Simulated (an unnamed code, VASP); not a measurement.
# Hf33O64 (start site: Hf_i (6-fold void)): VASP beside the unnamed code, part 2 of 2

Wanted: the spread between two codes on one cell, functional and k mesh. Of the first pair: The structure shown is the start of the unnamed-code relaxation below; VASP solves that cell, so the two are compared at the walk's first step.

VASP 6.6.1 and the unnamed code.

So far. Step 4 (Differences): The forces differ by 60 meV/Å r.m.s., which is 3.7 % of the r.m.s. force of 1.617 eV/Å (both taken over all components).

### Step 5. The unnamed code: relaxation, r2SCAN

This run makes the geometry at which the two programs are then compared.

The structure compared here is the end of the unnamed-code relaxation.

This is the run of step 2 again, met here at its other cell.

### Step 6. VASP: single point, r2SCAN, relaxed atoms in a fixed cell, pair 2

The same cell, functional and mesh now go to VASP, with its own data sets.

Contents of INCAR:

```
SYSTEM = Hf33O64
PREC = Accurate
ENCUT = 580
EDIFF = 1E-06
NELM = 120
ISMEAR = 0
SIGMA = 0.01
LREAL = Auto
ALGO = Normal
METAGGA = R2SCAN
LASPH = .TRUE.
NBANDS = 424
LORBIT = 11
LWAVE = .FALSE.
LCHARG = .FALSE.
ISIF = 2
GGA_COMPAT = .FALSE.
EFERMI = MIDGAP
LMIXTAU = .TRUE.
```

Contents of POSCAR:

```
Hf33O64
1.0
   10.2294504800      0.0000000000      0.0087819200
    0.0000000000     10.3626286800      0.0000000000
   -1.7504376000      0.0000000000     10.4476751400
Hf O
33 64
Direct
    0.1375400000      0.2282000000      0.3585700000
    0.3600200000      0.4912100000      0.3957200000
    0.3635600000      0.2736800000      0.1469200000
[... 3 atom lines left out ...]
    0.3452900000      0.2711700000      0.6765100000
    0.1343000000      0.0193300000      0.6069800000
[... 1 atom line left out ...]
    0.3613800000      0.9653000000      0.3987600000
[... 5 atom lines left out ...]
    0.1377100000      0.5219100000      0.6068900000
    0.6532600000      0.2292700000      0.3497900000
[... 3 atom lines left out ...]
    0.6361600000      0.2304600000      0.8518900000
[... 1 atom line left out ...]
    0.8588200000      0.2706900000      0.6416700000
    0.6365800000      0.0258500000      0.5956400000
[... 7 atom lines left out ...]
    0.6386600000      0.5200800000      0.6020300000
    0.4374200000      0.2293200000      0.4665100000
    0.2353800000      0.3629100000      0.4974900000
    0.3018200000      0.1381500000      0.2878100000
[... 1 atom line left out ...]
    0.2261600000      0.3837400000      0.2430600000
    0.0456900000      0.1675200000      0.1736300000
    0.4645800000      0.4203400000      0.0787600000
    0.4781300000      0.3529400000      0.3207200000
    0.0379900000      0.0795600000      0.4227400000
[... 1 atom line left out ...]
    0.2667700000      0.1207200000      0.7740900000
    0.2778500000      0.1170500000      0.5221100000
    0.2104500000      0.3886100000      0.7532000000
    0.0337300000      0.1677600000      0.6745300000
    0.4690700000      0.4102500000      0.5753100000
    0.4644500000      0.3386000000      0.8365900000
[... 1 atom line left out ...]
    0.2206500000      0.8626400000      0.4924100000
    0.2721700000      0.6268800000      0.2591100000
[... 1 atom line left out ...]
    0.2230500000      0.8855200000      0.2395900000
[... 2 atom lines left out ...]
    0.4615200000      0.8225200000      0.3270500000
[... 3 atom lines left out ...]
    0.2779900000      0.6258900000      0.5132800000
[... 2 atom lines left out ...]
    0.4670000000      0.9116500000      0.5763000000
[... 2 atom lines left out ...]
    0.7340900000      0.3770200000      0.4856900000
    0.7868500000      0.1158700000      0.2520600000
[... 1 atom line left out ...]
    0.7317300000      0.3796600000      0.2342300000
    0.5394600000      0.1718800000      0.1696600000
[... 1 atom line left out ...]
    0.9675800000      0.3327800000      0.3259800000
    0.5433700000      0.0619800000      0.4048700000
[... 1 atom line left out ...]
    0.7693800000      0.1233900000      0.7545900000
    0.7890800000      0.1255800000      0.5052300000
    0.7196700000      0.3781500000      0.7365200000
    0.5163000000      0.1633700000      0.6704300000
[... 2 atom lines left out ...]
    0.5325700000      0.0850200000      0.9219300000
    0.7245400000      0.8698200000      0.4882700000
[... 6 atom lines left out ...]
    0.5356600000      0.5871700000      0.4244800000
[... 7 atom lines left out ...]
    0.5335700000      0.5858500000      0.9232400000
```

Contents of KPOINTS:

```
Automatic mesh
0
Gamma
1 1 1
0 0 0
```

PAW data sets: Hf_pv and O (PBE family, release 64).

Launch:

```bash
export OMP_NUM_THREADS=4
mpirun -np 1 vasp_gam
```

Output:

```text
[banner, memory and clock lines left out]
running    1 mpi-ranks, on    1 nodes
[...]
Offloading initialized ...    1 GPUs detected
[...]
[... a notice as in an earlier step ...]

 LDA part: xc-table for (None), standard interpolation
 POSCAR, INCAR and KPOINTS ok, starting setup
[...]
entering main loop
       N       E                     dE             d eps       ncg     rms          rms(c)
DAV:   1     0.717513019448E+04    0.71751E+04   -0.49946E+05   848   0.201E+03
DAV:   2    -0.168263723870E+04   -0.88578E+04   -0.85018E+04  1136   0.554E+02
DAV:   3    -0.259342558630E+04   -0.91079E+03   -0.90316E+03   968   0.155E+02
DAV:   4    -0.261793447226E+04   -0.24509E+02   -0.24416E+02   984   0.265E+01
[...]
DAV:  16    -0.224121809472E+04   -0.14877E-04   -0.32445E-05   952   0.102E-02    0.470E-02
DAV:  17    -0.224121809129E+04    0.34366E-05   -0.50261E-06   816   0.405E-03    0.176E-02
DAV:  18    -0.224121809078E+04    0.50197E-06   -0.66775E-07   520   0.192E-03
   1 F= -.22412181E+04 E0= -.22412181E+04  d E =0.000000E+00
```

From OUTCAR (step 6):

```text
  FREE ENERGIE OF THE ION-ELECTRON SYSTEM (eV)
  ---------------------------------------------------
  free  energy   TOTEN  =     -2241.2180907832 eV

  energy  without entropy=    -2241.2180907832  energy(sigma->0) =    -2241.21809078
```

The run ends at a pressure of -0.81 GPa, with forces up to 0.17 eV/Å.

### Step 7. Side by side

What differs besides the data sets and the points named for the pairs above, as far as they apply: the data sets hold 1242 valence electrons in the unnamed code (on its PAW soft_1 files) and 714 in VASP. Total energies have different zeros and are not compared.

Compared:

```
              quantity  unnamed  VASP  difference
gap on the k mesh (eV)   0.963  0.951      +0.012
```

A gap on the mesh is an upper bound, since the band edges may lie between its points; neither run holds spin-orbit coupling, which can move the band edges of a compound of Hf.

### Step 8. Results

```yaml
r_m_s_force_difference_single_point_r2scan_start_cell_pair_1: 3.7 % of the r.m.s. force
difference_in_gap_on_the_k_mesh_single_point_r2scan_relaxed_atoms_in_a_fixed_cell_pair_2: 0.012 eV
```

**Reading.** The r.m.s. force difference is 3.7 % of the r.m.s. force (single point, r2SCAN, start cell, pair 1), beyond the 3 % picked in this series as the mark of a large difference. The data sets hold unlike numbers of valence electrons (1242 in the unnamed code and 714 in VASP), so part of the differences may come from the potentials. What causes the difference of the single point, r2SCAN, start cell, pair 1 pair stays open here. How closely two codes agree says nothing of how well the functional describes the real material.

[Lines on the potential files, build, host, timing and source positions are cut from VASP's logs without a mark.]

[Logs are printed without paths, hosts, clocks, repeated set-up lines and the standing remarks that a program may print on its own settings, such as how far it seeks lower states.]

[Hosts, paths, dates, database ids (printed as entryN), source tags and the programs' standing remarks are cut or masked in the printed files.]

[VASP runs that did not converge can be left out without a line of their own.]
